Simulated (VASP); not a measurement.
# A few sheets of TaSeS: what the settings do to the work function

Aim: find which settings matter for a slab model of a few sheets of TaSeS, and what they cost.

Calculated with VASP 6.6.1; PBEsol; plane waves and PAW (S, Ta, Se), in the first sound run; inputs show where later runs differ.

Most raw output is cut from this account.

### 1. Set-up

The cell holds 6 atoms: 2 S, 2 Ta and 2 Se. Its edges and angles: a = 3.433 Å, b = 3.433 Å, c = 24.610 Å, α = 90.0°, β = 90.0°, γ = 120.0°. It derives from TaSeS. a few sheets cut from a layered arrangement of the crystal. Vacuum lies along c.

Structure file:

```xyz
6
Lattice="3.4333 0.0000 0.0000 -1.7167 2.9733 0.0000 0.0000 0.0000 24.6101" Properties=species:S:1:pos:R:3
S     0.0000    1.9822   17.1101
S     0.0000    1.9822   10.7101
Ta    0.0000    0.0000   15.6067
Ta    0.0000    0.0000    9.2068
Se    1.7167    0.9911   13.8999
Se    1.7167    0.9911    7.5000
```

### 2. The base run

The base run sets the number that all others are held against.

INCAR

```
SYSTEM = TaSeS
PREC = Normal
ENCUT = 350
EDIFF = 1E-06
NELM = 120
ISMEAR = 0
SIGMA = 0.05
LREAL = .FALSE.
ALGO = Normal
GGA = PS
NBANDS = 23
LORBIT = 11
LWAVE = .FALSE.
LCHARG = .FALSE.
KPAR = 4
IDIPOL = 3
LDIPOL = .TRUE.
DIPOL = 0.5 0.5 0.501
LVHAR = .TRUE.
LVACPOTAV = .TRUE.
NEDOS = 1500
```

POSCAR

```
TaSeS
1.0
    3.4333277680      0.0000000000      0.0000000000
   -1.7166638840      2.9733490670      0.0000000000
    0.0000000000      0.0000000000     24.6100817206
S Ta Se
2 2 2
Direct
    0.3333333330      0.6666666670      0.6952468470
    0.3333333330      0.6666666670      0.4351928550
    0.0000000000      0.0000000000      0.6341606840
    0.0000000000      0.0000000000      0.3741066920
    0.6666666670      0.3333333330      0.5648071450
    0.6666666670      0.3333333330      0.3047531530
```

KPOINTS

```
Automatic mesh
0
Gamma
9 9 1
0 0 0
```

The projector-augmented-wave data sets are S, Ta and Se (PBE family, release 64).

Command:

```console
$ mpirun -np 4 vasp_std
```

Wall time 13 s (4 MPI ranks of Intel Xeon Platinum 8259CL at 2.50GHz (Skylake/Cascade Lake), shared host); peak memory 0.77 GiB.

The PAW data sets were made with PBE, which is usual practice but a small mismatch for other functionals. The data set Ta keeps the semicore shell frozen, which is cheaper and a little less accurate.

Numbers from this step:

```yaml
electronic_cycles: 29
electrons: 34
free_energy_toten: -47.15 eV
energy_at_zero_smearing: -47.15 eV
fermi_energy: -0.0975 eV
metallic: yes
dipole_moment: 0, 0, 0.02004 e·Å
vacuum_levels: 5.093, 4.738 eV
work_functions_of_the_upper_and_lower_face: 5.191, 4.836 eV
highest_filled_level_below_the_vacuum: 5.191 eV
```

Zero at the Fermi level. The planar average of the electrostatic potential by height:

```
height (Å)  planar average of the electrostatic potential (eV)
       0.0                                                5.01
       0.5                                                4.84
       1.0                                                4.84
       1.5                                                4.84
       2.0                                                4.84
       2.5                                                4.84
       3.0                                                4.84
       3.5                                                4.84
       4.0                                                4.83
       4.5                                                4.83
       5.0                                                4.81
       5.5                                                4.72
       6.0                                                4.31
       6.5                                                2.47
       7.0                                               -5.45
       7.5                                               -9.06
       8.0                                               -7.73
       8.5                                               -4.83
       9.0                                               -7.74
       9.5                                               -7.42
      10.0                                               -5.96
      10.5                                               -11.5
      11.0                                               -8.81
      11.5                                                1.59
      12.0                                                4.28
      12.5                                                4.20
      13.0                                                1.67
      13.5                                               -6.90
      14.0                                               -9.19
      14.5                                               -6.70
      15.0                                               -5.43
      15.5                                               -8.05
      16.0                                               -6.92
      16.5                                               -6.74
      17.0                                               -12.1
      17.5                                               -6.68
      18.0                                                2.66
      18.5                                                4.67
      19.0                                                5.09
      19.5                                                5.17
      20.0                                                5.19
      20.5                                                5.19
      21.0                                                5.19
      21.5                                                5.19
      22.0                                                5.19
      22.5                                                5.19
      23.0                                                5.19
      23.5                                                5.19
      24.0                                                5.19
      24.5                                                5.09
```

Density of states in the PAW spheres, an atom over height of the layer and energy from the Fermi level.

Ten even steps from '0' (0.00 states/eV) to '9' (1.58 states/eV), each cell a mean:
```
040040
161171
030030
020020
010010
421422
211211
543543
432322
243253
496496
364364
242132
343353
243242
132131
121121
010010
000000
000000
000000
000000
```
Columns: height of the layer (Å) from 7.5 to 17.1 (not evenly spaced); rows upwards: energy from the Fermi level (eV) from -7.9 to 0.5.

Force by atom:

```
atom  x (eV/Å)  y (eV/Å)  z (eV/Å)   size
  S1     0.000     0.000    -0.533  0.533
  S2     0.000     0.000    -0.471  0.471
 Ta3     0.000     0.000     0.042  0.042
 Ta4     0.000     0.000     0.053  0.053
 Se5     0.000     0.000     0.432  0.432
 Se6     0.000     0.000     0.477  0.477
```

The highest filled level lies 5.19 eV below the vacuum at the upper face.

The map of layer states is cut here 0.5 eV above the Fermi level, so it leaves out the states above that.

VASP counts the dipole in electrons times Å, so a positive number points the physical dipole along −c.

### 3. Another mesh, mesh points along a 3, k-mesh 3×3×1

The mesh decides how well the Fermi level or the band edge is found.

Edit INCAR of step 2 so:

```diff
@@ -14,3 +14,3 @@
 LCHARG = .FALSE.
-KPAR = 4
+NCORE = 4
 IDIPOL = 3
@@ -20,2 +20 @@
 LVACPOTAV = .TRUE.
-NEDOS = 1500
```

POSCAR is that of step 2.

KPOINTS

```
Automatic mesh
0
Gamma
3 3 1
0 0 0
```

Command:

```console
$ mpirun -np 4 vasp_std
```

Run time: 5.4 s. Hardware: 4 MPI ranks; peak memory 0.47 GiB.

Numbers from this step:

```yaml
free_energy_toten: -47.07 eV
energy_at_zero_smearing: -47.06 eV
fermi_energy: -0.384 eV
dipole_moment: 0, 0, 0.03315 e·Å
vacuum_levels: 5.226, 4.639 eV
work_functions_of_the_upper_and_lower_face: 5.61, 5.023 eV
highest_filled_level_below_the_vacuum: 5.61 eV
```

Force by atom:

```
atom  x (eV/Å)  y (eV/Å)  z (eV/Å)   size
  S1     0.000     0.000    -0.300  0.300
  S2     0.000     0.000    -0.310  0.310
 Ta3     0.000     0.000     0.075  0.075
 Ta4     0.000     0.000     0.020  0.020
 Se5     0.000     0.000     0.220  0.220
 Se6     0.000     0.000     0.295  0.295
```

Against the base run its depth below the vacuum changes by +0.42 eV and the energy by +14.4 meV an atom.

### 4. Another mesh, mesh points along a 6, k-mesh 6×6×1

Edit INCAR of step 3 so:

```diff
@@ -14,3 +14,3 @@
 LCHARG = .FALSE.
-NCORE = 4
+KPAR = 4
 IDIPOL = 3
```

POSCAR is that of step 3.

KPOINTS

```
Automatic mesh
0
Gamma
6 6 1
0 0 0
```

Command:

```console
$ mpirun -np 4 vasp_std
```

Wall time 10 s (4 MPI ranks); peak memory 0.74 GiB; 35 s of CPU time.

Against the base run its depth below the vacuum changes by -0.12 eV and the energy by +12.1 meV an atom.

### 5. Another mesh, mesh points along a 12, k-mesh 12×12×1

INCAR is that of step 4.

POSCAR is that of step 4.

KPOINTS

```
Automatic mesh
0
Gamma
12 12 1
0 0 0
```

Command:

```console
$ mpirun -np 4 vasp_std
```

The job ended after 17 s (4 MPI ranks; peak memory 0.84 GiB).

Against the base run its depth below the vacuum changes by -0.08 eV and the energy by -2.7 meV an atom.

### 6. The series together

Times are for 4 MPI ranks of Intel Xeon Platinum 8259CL at 2.50GHz (Skylake/Cascade Lake), shared host. The runs compared:

```
no.  mesh points along a  highest filled level below the vacuum (eV)  energy at zero smearing (eV)   time  memory (GiB)
  1                    3                                        5.61                        -47.06  5.4 s          0.47
  2                    6                                       5.066                        -47.08   10 s          0.74
  3                   12                                       5.109                        -47.17   17 s          0.84
```

### 7. Another vacuum, vacuum width 5

Too little vacuum lets the faces of neighbouring images overlap, and too much only costs plane waves.

Edit INCAR of step 5 so:

```diff
@@ -17,3 +17,3 @@
 LDIPOL = .TRUE.
-DIPOL = 0.5 0.5 0.501
+DIPOL = 0.5 0.5 0.502
 LVHAR = .TRUE.
```

POSCAR

```
TaSeS
1.0
    3.4333277680      0.0000000000      0.0000000000
   -1.7166638840      2.9733490670      0.0000000000
    0.0000000000      0.0000000000     14.6100817207
S Ta Se
2 2 2
Direct
    0.3333333330      0.6666666670      0.8288852829
    0.3333333330      0.6666666670      0.3908350299
    0.0000000000      0.0000000000      0.7259881539
    0.0000000000      0.0000000000      0.2879379009
    0.6666666670      0.3333333330      0.6091649701
    0.6666666670      0.3333333330      0.1711147171
```

KPOINTS

```
Automatic mesh
0
Gamma
9 9 1
0 0 0
```

Command:

```console
$ mpirun -np 4 vasp_std
```

Elapsed: 6.8 s, on 4 MPI ranks; peak memory 0.61 GiB.

Numbers from this step:

| Property | Result |
| --- | --- |
| electronic cycles | 22 |
| free energy (TOTEN) | -47.15 eV |
| energy at zero smearing | -47.14 eV |
| Fermi energy | 3.272 eV |
| dipole moment | 0, 0, 0.02624 e·Å |

Force by atom:

| atom | x (eV/Å) | y (eV/Å) | z (eV/Å) | size |
| --- | --- | --- | --- | --- |
| S1 | 0.000 | 0.000 | -0.537 | 0.537 |
| S2 | 0.000 | 0.000 | -0.480 | 0.480 |
| Ta3 | 0.000 | 0.000 | 0.049 | 0.049 |
| Ta4 | 0.000 | 0.000 | 0.059 | 0.059 |
| Se5 | 0.000 | 0.000 | 0.429 | 0.429 |
| Se6 | 0.000 | 0.000 | 0.479 | 0.479 |

The program found no flat vacuum in this gap and printed no vacuum level, so no level below the vacuum can be given.

### 8. Another vacuum, vacuum width 8

INCAR is that of step 7.

POSCAR

```
TaSeS
1.0
    3.4333277680      0.0000000000      0.0000000000
   -1.7166638840      2.9733490670      0.0000000000
    0.0000000000      0.0000000000     17.6100817207
S Ta Se
2 2 2
Direct
    0.3333333330      0.6666666670      0.7728573857
    0.3333333330      0.6666666670      0.4094320424
    0.0000000000      0.0000000000      0.6874894989
    0.0000000000      0.0000000000      0.3240641556
    0.6666666670      0.3333333330      0.5905679576
    0.6666666670      0.3333333330      0.2271426143
```

KPOINTS is that of step 7.

Command:

```console
$ mpirun -np 4 vasp_std
```

Elapsed: 7.4 s, on 4 MPI ranks; peak memory 0.67 GiB; 26 s of CPU time.

Against the base run its depth below the vacuum changes by -0.03 eV and the energy by +0.1 meV an atom.

### 9. Another vacuum, vacuum width 24

Edit INCAR of step 8 so:

```diff
@@ -17,3 +17,3 @@
 LDIPOL = .TRUE.
-DIPOL = 0.5 0.5 0.502
+DIPOL = 0.5 0.5 0.501
 LVHAR = .TRUE.
```

POSCAR

```
TaSeS
1.0
    3.4333277680      0.0000000000      0.0000000000
   -1.7166638840      2.9733490670      0.0000000000
    0.0000000000      0.0000000000     33.6100817207
S Ta Se
2 2 2
Direct
    0.3333333330      0.6666666670      0.6429642719
    0.3333333330      0.6666666670      0.4525467047
    0.0000000000      0.0000000000      0.5982355659
    0.0000000000      0.0000000000      0.4078179987
    0.6666666670      0.3333333330      0.5474532953
    0.6666666670      0.3333333330      0.3570357281
```

KPOINTS is that of step 8.

Command:

```console
$ mpirun -np 4 vasp_std
```

Run time: 15 s. Hardware: 4 MPI ranks; peak memory 0.92 GiB.

Against the base run its depth below the vacuum changes by +0.00 eV and the energy by +0.0 meV an atom.

### 10. Comparing the runs

Times are for 4 MPI ranks of Intel Xeon Platinum 8259CL at 2.50GHz (Skylake/Cascade Lake), shared host. Results by setting:

```
no.  vacuum width  electronic cycles  free energy (TOTEN) (eV)  pressure (GPa)   time  memory (GiB)
  1             5                 22                    -47.15          -4.001  6.8 s          0.61
  2             8                 21                    -47.15          -3.343  7.4 s          0.67
  3            24                 24                    -47.15          -1.751   15 s          0.92
```

### 11. A lower cutoff, ENCUT 210

A lower cutoff is cheaper, and the test is whether a potential difference survives it better than the total energy.

Edit INCAR of step 9 so:

```diff
@@ -2,3 +2,3 @@
 PREC = Normal
-ENCUT = 350
+ENCUT = 210
 EDIFF = 1E-06
```

POSCAR

```
TaSeS
1.0
    3.4333277680      0.0000000000      0.0000000000
   -1.7166638840      2.9733490670      0.0000000000
    0.0000000000      0.0000000000     24.6100817206
S Ta Se
2 2 2
Direct
    0.3333333330      0.6666666670      0.6952468470
    0.3333333330      0.6666666670      0.4351928550
    0.0000000000      0.0000000000      0.6341606840
    0.0000000000      0.0000000000      0.3741066920
    0.6666666670      0.3333333330      0.5648071450
    0.6666666670      0.3333333330      0.3047531530
```

KPOINTS is that of step 9.

Command:

```console
$ mpirun -np 4 vasp_std
```

It took 6.2 s on 4 MPI ranks; peak memory 0.56 GiB.

This step gave:

```yaml
electronic_cycles: 26
free_energy_toten: -47.06 eV
energy_at_zero_smearing: -47.06 eV
fermi_energy: -0.086 eV
dipole_moment: 0, 0, 0.01979 e·Å
vacuum_levels: 5.085, 4.734 eV
work_functions_of_the_upper_and_lower_face: 5.171, 4.82 eV
highest_filled_level_below_the_vacuum: 5.171 eV
```

Against the base run its depth below the vacuum changes by -0.02 eV and the energy by +15.2 meV an atom.

### 12. A lower cutoff, ENCUT 280

Edit INCAR of step 11 so:

```diff
@@ -2,3 +2,3 @@
 PREC = Normal
-ENCUT = 210
+ENCUT = 280
 EDIFF = 1E-06
```

POSCAR is that of step 11.

KPOINTS is that of step 11.

Command:

```console
$ mpirun -np 4 vasp_std
```

The job ended after 10 s (4 MPI ranks; peak memory 0.67 GiB; 37 s of CPU time).

Numbers from this step:

```yaml
electronic_cycles: 29
free_energy_toten: -47.13 eV
energy_at_zero_smearing: -47.13 eV
fermi_energy: -0.0965 eV
dipole_moment: 0, 0, 0.02003 e·Å
vacuum_levels: 5.092, 4.736 eV
work_functions_of_the_upper_and_lower_face: 5.188, 4.832 eV
highest_filled_level_below_the_vacuum: 5.188 eV
```

Against the base run its depth below the vacuum changes by -0.00 eV and the energy by +3.2 meV an atom.

### 13. Another smearing width, SIGMA 0.02

The width trades sharpness at the Fermi level against the mesh needed.

Edit INCAR of step 12 so:

```diff
@@ -2,3 +2,3 @@
 PREC = Normal
-ENCUT = 280
+ENCUT = 350
 EDIFF = 1E-06
@@ -6,3 +6,3 @@
 ISMEAR = 0
-SIGMA = 0.05
+SIGMA = 0.02
 LREAL = .FALSE.
```

POSCAR is that of step 12.

KPOINTS is that of step 12.

Command:

```console
$ mpirun -np 4 vasp_std
```

It took 13 s on 4 MPI ranks; peak memory 0.79 GiB; 47 s of CPU time.

This step gave:

```
electronic cycles                          : 28
free energy (TOTEN)                        : -47.15 eV
energy at zero smearing                    : -47.15 eV
Fermi energy                               : -0.1213 eV
dipole moment                              : 0, 0, 0.01998 e·Å
vacuum levels                              : 5.093, 4.738 eV
work functions of the upper and lower face : 5.214, 4.859 eV
highest filled level below the vacuum      : 5.214 eV
```

Against the base run its depth below the vacuum changes by +0.02 eV and the energy by +0.2 meV an atom.

### 14. Another smearing width, SIGMA 0.4

Edit INCAR of step 13 so:

```diff
@@ -6,3 +6,3 @@
 ISMEAR = 0
-SIGMA = 0.02
+SIGMA = 0.4
 LREAL = .FALSE.
```

POSCAR is that of step 13.

KPOINTS is that of step 13.

Command:

```console
$ mpirun -np 4 vasp_std
```

Elapsed: 13 s, on 4 MPI ranks; peak memory 0.78 GiB; 46 s of CPU time.

This step gave:

* free energy (TOTEN): -47.29 eV
* energy at zero smearing: -47.16 eV
* Fermi energy: -0.0502 eV
* dipole moment: 0, 0, 0.02117 e·Å
* vacuum levels: 5.107, 4.732 eV
* work functions of the upper and lower face: 5.157, 4.782 eV
* highest filled level below the vacuum: 5.157 eV

Against the base run its depth below the vacuum changes by -0.03 eV and the energy by -2.0 meV an atom.

### 15. Another level, functional LDA, disp none

This step: LDA; plane waves and PAW (S, Ta, Se) (VASP 6.6.1).

Beside the numerical settings stands the choice of exchange and correlation.

Edit INCAR of step 14 so:

```diff
@@ -6,6 +6,6 @@
 ISMEAR = 0
-SIGMA = 0.4
+SIGMA = 0.05
 LREAL = .FALSE.
 ALGO = Normal
-GGA = PS
+GGA = CA
 NBANDS = 23
```

POSCAR is that of step 14.

KPOINTS is that of step 14.

Command:

```console
$ mpirun -np 4 vasp_std
```

Run time: 12 s. Hardware: 4 MPI ranks; peak memory 0.7 GiB.

The PAW data sets were made with PBE, though LDA sets exist; this is a small mismatch.

This step gave:

```
electronic cycles                          : 29
free energy (TOTEN)                        : -48.90 eV
energy at zero smearing                    : -48.90 eV
Fermi energy                               : -0.2791 eV
dipole moment                              : 0, 0, 0.01895 e·Å
vacuum levels                              : 5.111, 4.775 eV
work functions of the upper and lower face : 5.390, 5.054 eV
highest filled level below the vacuum      : 5.390 eV
```

Force by atom:

```
atom  x (eV/Å)  y (eV/Å)  z (eV/Å)   size
  S1     0.000     0.000    -0.711  0.711
  S2     0.000     0.000    -0.575  0.575
 Ta3     0.000     0.000     0.030  0.030
 Ta4     0.000     0.000     0.050  0.050
 Se5     0.000     0.000     0.545  0.545
 Se6     0.000     0.000     0.662  0.662
```

Against the base run its depth below the vacuum changes by +0.20 eV.

### 16. Another level, functional PBE, disp none

This step: PBE; plane waves and PAW (S, Ta, Se) (VASP 6.6.1).

Edit INCAR of step 15 so:

```diff
@@ -9,3 +9,3 @@
 ALGO = Normal
-GGA = CA
+GGA = PE
 NBANDS = 23
```

POSCAR is that of step 15.

KPOINTS is that of step 15.

Command:

```console
$ mpirun -np 4 vasp_std
```

Run time: 14 s. Hardware: 4 MPI ranks; peak memory 0.79 GiB; 54 s of CPU time.

Against the base run its depth below the vacuum changes by -0.04 eV.

### 17. Another level, functional RPBE, disp none

This step: RPBE; plane waves and PAW (S, Ta, Se) (VASP 6.6.1).

Edit INCAR of step 16 so:

```diff
@@ -9,3 +9,3 @@
 ALGO = Normal
-GGA = PE
+GGA = RP
 NBANDS = 23
```

POSCAR is that of step 16.

KPOINTS is that of step 16.

Command:

```console
$ mpirun -np 4 vasp_std
```

The job ended after 15 s (4 MPI ranks; peak memory 0.79 GiB; 55 s of CPU time).

Against the base run its depth below the vacuum changes by -0.13 eV.

[end of part 1 of 2]

[Lines on the potential files, build, host, timing and source positions are cut from VASP's logs without a mark.]

[Logs are printed without paths, hosts, clocks, repeated set-up lines and the standing remarks that a program may print on its own settings, such as how far it seeks lower states.]

[Hosts, paths, dates, database ids (printed as entryN), source tags and the programs' standing remarks are cut or masked in the printed files.]

[Runs that stopped without an error message from VASP are left out.]

[In band tables of VASP the shares of atoms and orbitals are scaled to a sum of 1 inside the atoms' spheres.]
